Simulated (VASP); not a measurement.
# A VASP study of LaAsRuO (AM05): structure first, properties next, part 4 of 8

Aim: relax LaAsRuO, then compute properties on the relaxed cell. The start is a computed cell from the Materials Project.

VASP 6.6.1; AM05, no spin polarisation; plane waves and PAW (La, As, Ru_pv, O).

Still holding for the runs below: This run has no spin polarisation, although Ru can carry a moment.

So far. Step 3 (Second relaxation): It ends with a largest force of 0.005 eV/Å and a pressure of -0.01 GPa. The volume moved by only 0.10 %, so the volume is settled. Step 4 (Density, ELF and potential (AM05)): In this run the pressure is 0.00 GPa, small enough to go on.

### Step 5. Bands along the symmetry lines (AM05)

Levels along the symmetry lines show where the bands peak and cross; KPOINTS_OPT computes them in the converged potential.

File INCAR:

```
SYSTEM = LaAsRuO
PREC = Accurate
ENCUT = 520
EDIFF = 1E-06
NELM = 100
ISMEAR = 0
SIGMA = 0.05
LREAL = .FALSE.
ALGO = Normal
GGA = AM
NBANDS = 56
LASPH = .TRUE.
LORBIT = 11
LWAVE = .FALSE.
LCHARG = .FALSE.
KPAR = 4
```

File POSCAR:

```
LaAsRuO
1.0
    4.1233174851      0.0000000000      0.0000000000
    0.0000000000      4.1233174851      0.0000000000
    0.0000000000      0.0000000000      8.8611824229
La As Ru O
2 2 2 2
Direct
    0.0000000000      0.5000000000      0.7899150141
    0.5000000000      0.0000000000      0.2100849859
    0.0000000000      0.5000000000      0.4394266647
    0.5000000000      0.0000000000      0.5605733353
    0.0000000000      0.0000000000      0.0000000000
    0.5000000000      0.5000000000      0.0000000000
    0.0000000000      0.0000000000      0.5000000000
    0.5000000000      0.5000000000      0.5000000000
```

File KPOINTS:

```
Automatic mesh
0
Gamma
5 5 3
0 0 0
```

File KPOINTS_OPT:

```
Line mode
12
Line-mode
Reciprocal
  0.00000000   0.00000000   0.00000000 GAMMA
  0.00000000   0.50000000   0.00000000 X

  0.00000000   0.50000000   0.00000000 X
  0.50000000   0.50000000   0.00000000 M

  0.50000000   0.50000000   0.00000000 M
  0.00000000   0.00000000   0.00000000 GAMMA

  0.00000000   0.00000000   0.00000000 GAMMA
  0.00000000   0.00000000   0.50000000 Z

  0.00000000   0.00000000   0.50000000 Z
  0.00000000   0.50000000   0.50000000 R

  0.00000000   0.50000000   0.50000000 R
  0.50000000   0.50000000   0.50000000 A

  0.50000000   0.50000000   0.50000000 A
  0.00000000   0.00000000   0.50000000 Z

  0.00000000   0.50000000   0.00000000 X
  0.00000000   0.50000000   0.50000000 R

  0.50000000   0.50000000   0.00000000 M
  0.50000000   0.50000000   0.50000000 A
```

PAW data sets: La, As, Ru_pv and O (PBE family, release 64).

Run with:

```sh
mpirun -np 4 vasp_std
```

Output:

```text
[... set-up lines as in an earlier step ...]
 entering main loop
       N       E                     dE             d eps       ncg     rms          rms(c)
DAV:   1     0.840205737493E+03    0.84021E+03   -0.29998E+04  1640   0.182E+03
DAV:   2     0.952988348683E+02   -0.74491E+03   -0.67332E+03  1504   0.410E+02
DAV:   3    -0.388390770276E+02   -0.13414E+03   -0.11700E+03  1800   0.167E+02
DAV:   4    -0.549633505067E+02   -0.16124E+02   -0.15608E+02  2344   0.513E+01
DAV:   5    -0.558376997035E+02   -0.87435E+00   -0.87076E+00  2560   0.129E+01    0.143E+01
DAV:   6    -0.532338745067E+02    0.26038E+01   -0.75267E+01  2120   0.151E+01    0.136E+01
DAV:   7    -0.516335658641E+02    0.16003E+01   -0.27780E+01  2216   0.187E+01    0.751E+00
DAV:   8    -0.509067273737E+02    0.72684E+00   -0.59471E+00  2392   0.909E+00    0.331E+00
DAV:   9    -0.508492746582E+02    0.57453E-01   -0.66719E-01  2272   0.318E+00    0.106E+00
DAV:  10    -0.508333122300E+02    0.15962E-01   -0.10694E-01  2328   0.176E+00    0.323E-01
DAV:  11    -0.508342223401E+02   -0.91011E-03   -0.14371E-02  2424   0.483E-01    0.191E-01
DAV:  12    -0.508341410759E+02    0.81264E-04   -0.19696E-03  2384   0.207E-01    0.471E-02
DAV:  13    -0.508341613454E+02   -0.20269E-04   -0.25130E-04  2400   0.714E-02    0.268E-02
DAV:  14    -0.508341645643E+02   -0.32189E-05   -0.34964E-05  2552   0.296E-02    0.106E-02
DAV:  15    -0.508341682107E+02   -0.36464E-05   -0.10487E-05  2184   0.141E-02    0.351E-03
DAV:  16    -0.508341683334E+02   -0.12270E-06   -0.75040E-07  1296   0.629E-03
   1 F= -.50834168E+02 E0= -.50827728E+02  d E =-.128815E-01
 Start KPOINTS_OPT (optional k-point list driver)
k-point batch [1-12\108]
       N       E                     dE             ncg
DAV:   1     0.479348321014E+04   -0.56837E+04     1688
DAV:   2    -0.398050186505E+04   -0.87740E+04     1496
DAV:   3    -0.551820509829E+04   -0.15377E+04     1800
DAV:   4    -0.568656766123E+04   -0.16836E+03     2432
DAV:   5    -0.569801063748E+04   -0.11443E+02     2592
DAV:   6    -0.569869553701E+04   -0.68490E+00     2344
DAV:   7    -0.569874769406E+04   -0.52157E-01     2584
DAV:   8    -0.569875121948E+04   -0.35254E-02     2376
DAV:   9    -0.569875149277E+04   -0.27329E-03     2536
DAV:  10    -0.569875151555E+04   -0.22783E-04     2128
DAV:  11    -0.569875151692E+04   -0.13705E-05     1504
DAV:  12    -0.569875151705E+04   -0.13037E-06     1272
[...]
k-point batch [97-108\108]
       N       E                     dE             ncg
DAV:   1     0.558841244039E+04   -0.23940E+05     1544
DAV:   2    -0.373646143669E+04   -0.93249E+04     1560
DAV:   3    -0.536100371582E+04   -0.16245E+04     1776
DAV:   4    -0.554890783275E+04   -0.18790E+03     2376
DAV:   5    -0.556180125778E+04   -0.12893E+02     2512
DAV:   6    -0.556268594897E+04   -0.88469E+00     2512
DAV:   7    -0.556273809398E+04   -0.52145E-01     2464
DAV:   8    -0.556274310865E+04   -0.50147E-02     2448
DAV:   9    -0.556274349578E+04   -0.38713E-03     2400
DAV:  10    -0.556274354098E+04   -0.45197E-04     2256
DAV:  11    -0.556274354415E+04   -0.31758E-05     1720
DAV:  12    -0.556274354435E+04   -0.19553E-06     1400
```

Run time: 2.2 min. Hardware: 4 MPI ranks of AMD EPYC 9R45, shared host; peak memory 1.3 GiB; 8.6 min of CPU time.

From OUTCAR (step 5):

```text
   k-points           NKPTS =     12   k-points in BZ     NKDIM =     12   number of bands    NBANDS=     56

   NELECT =      72.0000    total number of electrons

 E-fermi :   7.9051

 k-point     1 :       0.0000    0.0000    0.0000
  band No.  band energies     occupation
    ...
     31       5.9959      2.00000
     32       7.0122      2.00000
     33       7.4185      2.00000
     34       7.5248      2.00000
     35       7.5248      2.00000
     36       8.2630      0.00000
     37       9.3234      0.00000
     38       9.7002      0.00000
     39       9.9344      0.00000
     40       9.9383      0.00000
    ...

  Total       -0.0220327     -0.0220327      0.0266907      0.0000000      0.0000000      0.0000000
  in kB       -0.2343113     -0.2343113      0.2838475      0.0000000      0.0000000      0.0000000
  external PRESSURE =      -0.0615917 kB  Pullay stress =       0.0000000 kB

 POSITION                                       TOTAL-FORCE (eV/Angst)
 -----------------------------------------------------------------------------------
      0.00000      2.06166      6.99958        -0.000000     -0.000000      0.004108
      2.06166      0.00000      1.86160        -0.000000      0.000000     -0.004108
      0.00000      2.06166      3.89384        -0.000000     -0.000000     -0.001341
      2.06166      0.00000      4.96734         0.000000      0.000000      0.001341
      0.00000      0.00000      0.00000        -0.000000      0.000000      0.000000
      2.06166      2.06166      0.00000        -0.000000     -0.000000      0.000000
      0.00000      0.00000      4.43059        -0.000000     -0.000000      0.000000
      2.06166      2.06166      4.43059        -0.000000      0.000000      0.000000
 -----------------------------------------------------------------------------------
    total drift:                                0.000000     -0.000000     -0.000000

  FREE ENERGIE OF THE ION-ELECTRON SYSTEM (eV)
  ---------------------------------------------------
  free  energy   TOTEN  =       -50.8341683334 eV

  energy  without entropy=      -50.8212868601  energy(sigma->0) =      -50.82772760

[... 8 parts as in an earlier step ...]

[... 8 further parts left out ...]
```

Spin-orbit coupling is off here; with elements this heavy it splits and shifts levels by tenths of an eV or more.

Numbers from this step:

- SCF cycles: 16
- bands: 56
- pressure: -0.006159 GPa

Electronic bands along the path, in eV, zero at the Fermi level; # counts the bands kept:

| point | #16 | #17 | #18 | #19 | #20 | #21 | #22 | #23 |
| --- | --- | --- | --- | --- | --- | --- | --- | --- |
| Γ | -0.49 | -0.38 | -0.38 | 0.36 | 1.42 | 1.80 | 2.03 | 2.03 |
| 0.45 of the way | -0.81 | -0.69 | 0.10 | 0.14 | 0.35 | 0.89 | 1.48 | 1.58 |
| X | -0.94 | -0.94 | -0.66 | -0.66 | -0.01 | -0.01 | 1.13 | 1.13 |
| 0.45 of the way | -0.62 | -0.62 | -0.22 | -0.22 | 0.46 | 0.46 | 0.70 | 0.70 |
| M | -0.32 | -0.32 | -0.24 | -0.24 | 0.52 | 0.52 | 1.31 | 1.31 |
| 0.45 of the way | -1.10 | -0.65 | -0.29 | -0.27 | -0.20 | 1.24 | 1.60 | 1.75 |
| Γ | -0.49 | -0.38 | -0.38 | 0.36 | 1.42 | 1.80 | 2.03 | 2.03 |
| 0.45 of the way | -0.42 | -0.42 | 0.01 | 0.31 | 1.29 | 1.76 | 1.96 | 1.96 |
| Z | -0.48 | -0.48 | 0.24 | 0.53 | 1.17 | 1.72 | 1.90 | 1.90 |
| 0.45 of the way | -0.77 | -0.32 | -0.08 | 0.19 | 0.35 | 0.74 | 1.28 | 1.32 |
| R | -1.00 | -1.00 | -0.50 | -0.50 | -0.02 | -0.02 | 1.57 | 1.57 |
| 0.45 of the way | -0.70 | -0.70 | -0.48 | -0.48 | 0.54 | 0.54 | 1.24 | 1.24 |
| A | -0.32 | -0.32 | -0.26 | -0.26 | 0.29 | 0.29 | 2.27 | 2.27 |
| 0.45 of the way | -1.19 | -1.06 | -0.30 | -0.18 | -0.11 | 1.19 | 1.40 | 1.58 |
| Z | -0.48 | -0.48 | 0.24 | 0.53 | 1.17 | 1.72 | 1.90 | 1.90 |
| jump to X | -0.94 | -0.94 | -0.66 | -0.66 | -0.01 | -0.01 | 1.13 | 1.13 |
| 0.45 of the way | -0.97 | -0.97 | -0.59 | -0.59 | -0.01 | -0.01 | 1.28 | 1.28 |
| R | -1.00 | -1.00 | -0.50 | -0.50 | -0.02 | -0.02 | 1.57 | 1.57 |
| jump to M | -0.32 | -0.32 | -0.24 | -0.24 | 0.52 | 0.52 | 1.31 | 1.31 |
| 0.45 of the way | -0.32 | -0.32 | -0.24 | -0.24 | 0.39 | 0.39 | 1.69 | 1.69 |
| A | -0.32 | -0.32 | -0.26 | -0.26 | 0.29 | 0.29 | 2.27 | 2.27 |

Of the projections kept (La, As, Ru, O), the largest for each band there; the rest of the weight can lie on other orbitals:

| point | #16 | #17 | #18 | #19 | #20 | #21 | #22 | #23 |
| --- | --- | --- | --- | --- | --- | --- | --- | --- |
| Γ | Ru 0.43 | Ru 0.83 | Ru 0.83 | Ru 0.71 | Ru 0.53 | La 0.36 | Ru 1.00 | La 0.49 |
| X | Ru 0.83 | Ru 0.83 | Ru 0.40 | Ru 0.40 | Ru 0.44 | Ru 0.44 | Ru 0.29 | Ru 0.29 |
| M | Ru 0.86 | Ru 0.86 | Ru 0.48 | Ru 0.48 | La 0.35 | La 0.35 | Ru 0.36 | Ru 0.36 |
| Γ | Ru 0.43 | Ru 0.83 | Ru 0.83 | Ru 0.71 | Ru 0.53 | La 0.36 | Ru 1.00 | La 0.49 |
| Z | Ru 0.80 | Ru 0.80 | Ru 0.62 | As 0.45 | Ru 0.67 | La 0.47 | La 0.44 | La 0.44 |
| R | Ru 0.76 | Ru 0.76 | Ru 0.72 | Ru 0.72 | As 0.40 | As 0.40 | La 0.32 | La 0.32 |

There is no gap at this level.

### Step 6. Total and projected DOS (AM05)

Here the states are counted by energy and projected on the atoms. The mesh is finer than in the run before.

INCAR, as its differences from that of step 5:

```diff
@@ -5,3 +5,3 @@
 NELM = 100
-ISMEAR = 0
+ISMEAR = -5
 SIGMA = 0.05
@@ -16 +16,2 @@
 KPAR = 4
+NEDOS = 2001
```

POSCAR is that of step 5.

File KPOINTS:

```
Automatic mesh
0
Gamma
7 7 4
0 0 0
```

Run with:

```sh
mpirun -np 4 vasp_std
```

Output:

```text
[... set-up lines as in an earlier step ...]
 entering main loop
       N       E                     dE             d eps       ncg     rms          rms(c)
DAV:   1     0.819495314361E+03    0.81950E+03   -0.30502E+04  4176   0.183E+03
DAV:   2     0.937877599145E+02   -0.72571E+03   -0.65488E+03  3784   0.410E+02
DAV:   3    -0.385119362158E+02   -0.13230E+03   -0.11598E+03  4472   0.164E+02
DAV:   4    -0.549284842568E+02   -0.16417E+02   -0.15839E+02  5784   0.512E+01
DAV:   5    -0.558531787778E+02   -0.92469E+00   -0.91756E+00  6408   0.131E+01    0.143E+01
DAV:   6    -0.528420784240E+02    0.30111E+01   -0.68328E+01  5304   0.150E+01    0.130E+01
DAV:   7    -0.517651732985E+02    0.10769E+01   -0.27611E+01  5576   0.183E+01    0.791E+00
DAV:   8    -0.508745514453E+02    0.89062E+00   -0.72086E+00  5992   0.925E+00    0.333E+00
DAV:   9    -0.508444137777E+02    0.30138E-01   -0.80084E-01  5568   0.315E+00    0.119E+00
DAV:  10    -0.508260326788E+02    0.18381E-01   -0.97973E-02  5840   0.163E+00    0.400E-01
DAV:  11    -0.508245049147E+02    0.15278E-02   -0.21660E-02  6016   0.529E-01    0.206E-01
DAV:  12    -0.508244596665E+02    0.45248E-04   -0.15147E-03  5336   0.188E-01    0.725E-02
DAV:  13    -0.508244206971E+02    0.38969E-04   -0.59431E-04  6000   0.105E-01    0.197E-02
DAV:  14    -0.508244402291E+02   -0.19532E-04   -0.43055E-05  6232   0.291E-02    0.103E-02
DAV:  15    -0.508244360291E+02    0.42000E-05   -0.81015E-06  5384   0.138E-02    0.297E-03
DAV:  16    -0.508244448422E+02   -0.88131E-05   -0.78651E-07  2984   0.570E-03    0.131E-03
DAV:  17    -0.508244424422E+02    0.24000E-05   -0.37915E-07  2544   0.514E-03    0.619E-04
DAV:  18    -0.508244429471E+02   -0.50486E-06   -0.19478E-07  2432   0.387E-03
   1 F= -.50824443E+02 E0= -.50824443E+02  d E =0.000000E+00
 -----------------------------------------------------------------------------
|                                                                             |
|           W    W    AA    RRRRR   N    N  II  N    N   GGGG   !!!           |
|           W    W   A  A   R    R  NN   N  II  NN   N  G    G  !!!           |
|           W    W  A    A  R    R  N N  N  II  N N  N  G       !!!           |
|           W WW W  AAAAAA  RRRRR   N  N N  II  N  N N  G  GGG   !            |
|           WW  WW  A    A  R   R   N   NN  II  N   NN  G    G                |
|           W    W  A    A  R    R  N    N  II  N    N   GGGG   !!!           |
|                                                                             |
|     Tetrahedron method does not include variations of the Fermi             |
|     occupations, so forces and stress will be inaccurate. We suggest        |
|     using a different smearing scheme ISMEAR = 1 or 2 for metals in         |
|     relaxations.                                                            |
|                                                                             |
 -----------------------------------------------------------------------------
```

Wall time 60 s (4 MPI ranks); peak memory 1.6 GiB; 3.9 min of CPU time.

Parts of OUTCAR (step 6):

```text
   k-points           NKPTS =     30   k-points in BZ     NKDIM =     30   number of bands    NBANDS=     56

   NELECT =      72.0000    total number of electrons

 E-fermi :   7.8916

 k-point     1 :       0.0000    0.0000    0.0000
  band No.  band energies     occupation
    ...
     31       6.0106      2.00000
     32       7.0106      2.00000
     33       7.4187      2.00000
     34       7.5415      2.00000
     35       7.5415      2.22085
     36       8.2856      0.00000
     37       9.3389      0.00000
     38       9.7038      0.00000
     39       9.9373      0.00000
     40       9.9373      0.00000
    ...

  Total       -0.1880079     -0.1880079     -0.3290581      0.0000000      0.0000000     -0.0000000
  in kB       -1.9994081     -1.9994081     -3.4994349      0.0000000      0.0000000     -0.0000000
  external PRESSURE =      -2.4994170 kB  Pullay stress =       0.0000000 kB

 POSITION                                       TOTAL-FORCE (eV/Angst)
 -----------------------------------------------------------------------------------
      0.00000      2.06166      6.99958         0.000000      0.000000      0.160847
      2.06166      0.00000      1.86160        -0.000000     -0.000000     -0.160847
      0.00000      2.06166      3.89384         0.000000      0.000000     -0.096123
      2.06166      0.00000      4.96734         0.000000     -0.000000      0.096123
      0.00000      0.00000      0.00000         0.000000     -0.000000      0.000000
      2.06166      2.06166      0.00000         0.000000      0.000000      0.000000
      0.00000      0.00000      4.43059         0.000000     -0.000000      0.000000
      2.06166      2.06166      4.43059        -0.000000      0.000000      0.000000
 -----------------------------------------------------------------------------------
    total drift:                                0.000000     -0.000000     -0.000000

  FREE ENERGIE OF THE ION-ELECTRON SYSTEM (eV)
  ---------------------------------------------------
  free  energy   TOTEN  =       -50.8244429471 eV

  energy  without entropy=      -50.8244429471  energy(sigma->0) =      -50.82444295

[... 7 parts as in an earlier step ...]

[... 9 further parts left out ...]
```

On this mesh force components of up to 0.16 eV/Å appear, so the relaxed positions are not converged with the sampling. The DOS at the Fermi level is high for the number of transition-metal atoms. It is one value on this mesh and may be a narrow spike; if it stands, a magnetic instability is possible, which a run without spin can't show. With tetrahedra the forces and stress of a metal are not exact derivatives of the energy.

Numbers from this step:

| Property | Result |
| --- | --- |
| SCF cycles | 18 |
| irreducible k-points | 30 |
| free energy (TOTEN) | -50.8244 eV |
| Fermi energy | 7.892 eV |
| pressure | -0.2499 GPa |
| DOS at the Fermi level | 7.602 states/eV/cell |

The density of states has structure finer than the step of the table below, so its rows give means over 0.5 eV, whole bins alone (the curve runs from -12.0 to 2.30 eV). Peaks (eV: height): total -1.76: 11.3, -1.16: 11.9, -0.41: 11.9, -0.03: 10.5; Ru d -1.76: 6.36, -1.46: 5.03, -1.16: 6.30, -0.41: 6.80; O p -6.34: 1.58, -5.59: 1.91, -4.99: 2.84, -4.61: 1.72; As p -0.93: 1.05, -0.33: 0.674, -0.03: 1.18, 1.17: 0.898; La f -0.41: 0.468, 1.17: 0.475.

States under -12.0 eV and over 2.3 eV are left out. Density of states against energy, zero at the Fermi level; means over each step; values in states/eV/cell:

| energy (eV) | total | Ru d | O p | As p | La f | As s |
| --- | --- | --- | --- | --- | --- | --- |
| -11.5 | 2.15 | 7.6e-4 | 0.294 | 0.0255 | 0.00102 | 1.03 |
| -11.0 | 1.51 | 6.2e-4 | 0.195 | 0.0204 | 6.4e-4 | 0.726 |
| -10.5 | 0.755 | 3.1e-4 | 0.0902 | 0.00967 | 2.2e-4 | 0.359 |
| -10.0 | 0.433 | 0 | 0.0482 | 0.00594 | 0 | 0.199 |
| -9.5 | 0.356 | 0 | 0.0384 | 0.00769 | 0 | 0.159 |
| -9.0 | 0.338 | 4.3e-5 | 0.0729 | 0.0301 | 5.6e-5 | 0.0906 |
| -8.5 | 0.778 | 4.3e-4 | 0.287 | 0.128 | 4.0e-4 | 0.0339 |
| -8.0 | 1.30 | 6.3e-4 | 0.495 | 0.208 | 4.9e-4 | 0.0503 |
| -7.5 | 1.38 | 0.00102 | 0.543 | 0.211 | 5.5e-4 | 0.0409 |
| -7.0 | 1.79 | 0.00174 | 0.748 | 0.255 | 6.5e-4 | 0.0442 |
| -6.5 | 2.03 | 0.00287 | 0.891 | 0.252 | 8.3e-4 | 0.0372 |
| -6.0 | 2.91 | 0.00420 | 1.43 | 0.328 | 0.00148 | 0.0291 |
| -5.5 | 2.54 | 0.00489 | 1.33 | 0.201 | 0.00165 | 0.0139 |
| -5.0 | 3.19 | 0.0109 | 1.74 | 0.163 | 0.00270 | 0.0738 |
| -4.5 | 1.73 | 0.0173 | 0.867 | 0.0883 | 0.00234 | 0.0980 |
| -4.0 | 2.58 | 0.0723 | 0.821 | 0.309 | 0.00459 | 0.235 |
| -3.5 | 3.22 | 0.359 | 0.961 | 0.224 | 0.0109 | 0.255 |
| -3.0 | 5.07 | 2.23 | 0.452 | 0.0651 | 0.0595 | 0.112 |
| -2.5 | 5.22 | 2.65 | 0.154 | 0.0675 | 0.0806 | 0.0557 |
| -2.0 | 6.70 | 3.53 | 0.232 | 0.0925 | 0.116 | 0.111 |
| -1.5 | 8.34 | 4.46 | 0.232 | 0.242 | 0.129 | 0.0253 |
| -1.0 | 10.3 | 5.07 | 0.346 | 0.696 | 0.257 | 0.0486 |
| -0.5 | 8.99 | 4.80 | 0.275 | 0.574 | 0.317 | 0.0492 |
| 0.0 | 6.07 | 2.78 | 0.280 | 0.597 | 0.193 | 0.0636 |
| 0.5 | 2.69 | 0.860 | 0.118 | 0.224 | 0.0838 | 0.0288 |
| 1.0 | 5.14 | 0.743 | 0.374 | 0.451 | 0.222 | 0.0800 |
| 1.5 | 4.83 | 0.480 | 0.350 | 0.411 | 0.304 | 0.0526 |
| 2.0 | 2.75 | 0.215 | 0.172 | 0.232 | 0.441 | 0.00780 |

Force by atom:

| atom | x (eV/Å) | y (eV/Å) | z (eV/Å) | size |
| --- | --- | --- | --- | --- |
| La1 | 0.000 | 0.000 | 0.161 | 0.161 |
| La2 | 0.000 | 0.000 | -0.161 | 0.161 |
| As3 | 0.000 | 0.000 | -0.096 | 0.096 |
| As4 | 0.000 | 0.000 | 0.096 | 0.096 |
| Ru5 | 0.000 | 0.000 | 0.000 | 0.000 |
| Ru6 | 0.000 | 0.000 | 0.000 | 0.000 |
| O7 | 0.000 | 0.000 | 0.000 | 0.000 |
| O8 | 0.000 | 0.000 | 0.000 | 0.000 |

The finer mesh and the other smearing move the Fermi level by -0.01 eV from the 5×5×3 run, a small shift, which tests the Fermi level alone. Of the states within 0.3 eV of the Fermi level, the largest shares in the PAW spheres are Ru d 46 % and As p 9 %. The rest lies in smaller channels or between the spheres.

(Part 4 of 8 ends here.)

[Lines on the potential files, build, host, timing and source positions are cut from VASP's logs without a mark.]

[Logs are printed without paths, hosts, clocks, repeated set-up lines and the standing remarks that a program may print on its own settings, such as how far it seeks lower states.]

[Hosts, paths, dates, database ids (printed as entryN), source tags and the programs' standing remarks are cut or masked in the printed files.]

[A measured line is paired with the nearest computed mode of its activity, which favours agreement.]

[In band tables of VASP the shares of atoms and orbitals are scaled to a sum of 1 inside the atoms' spheres.]
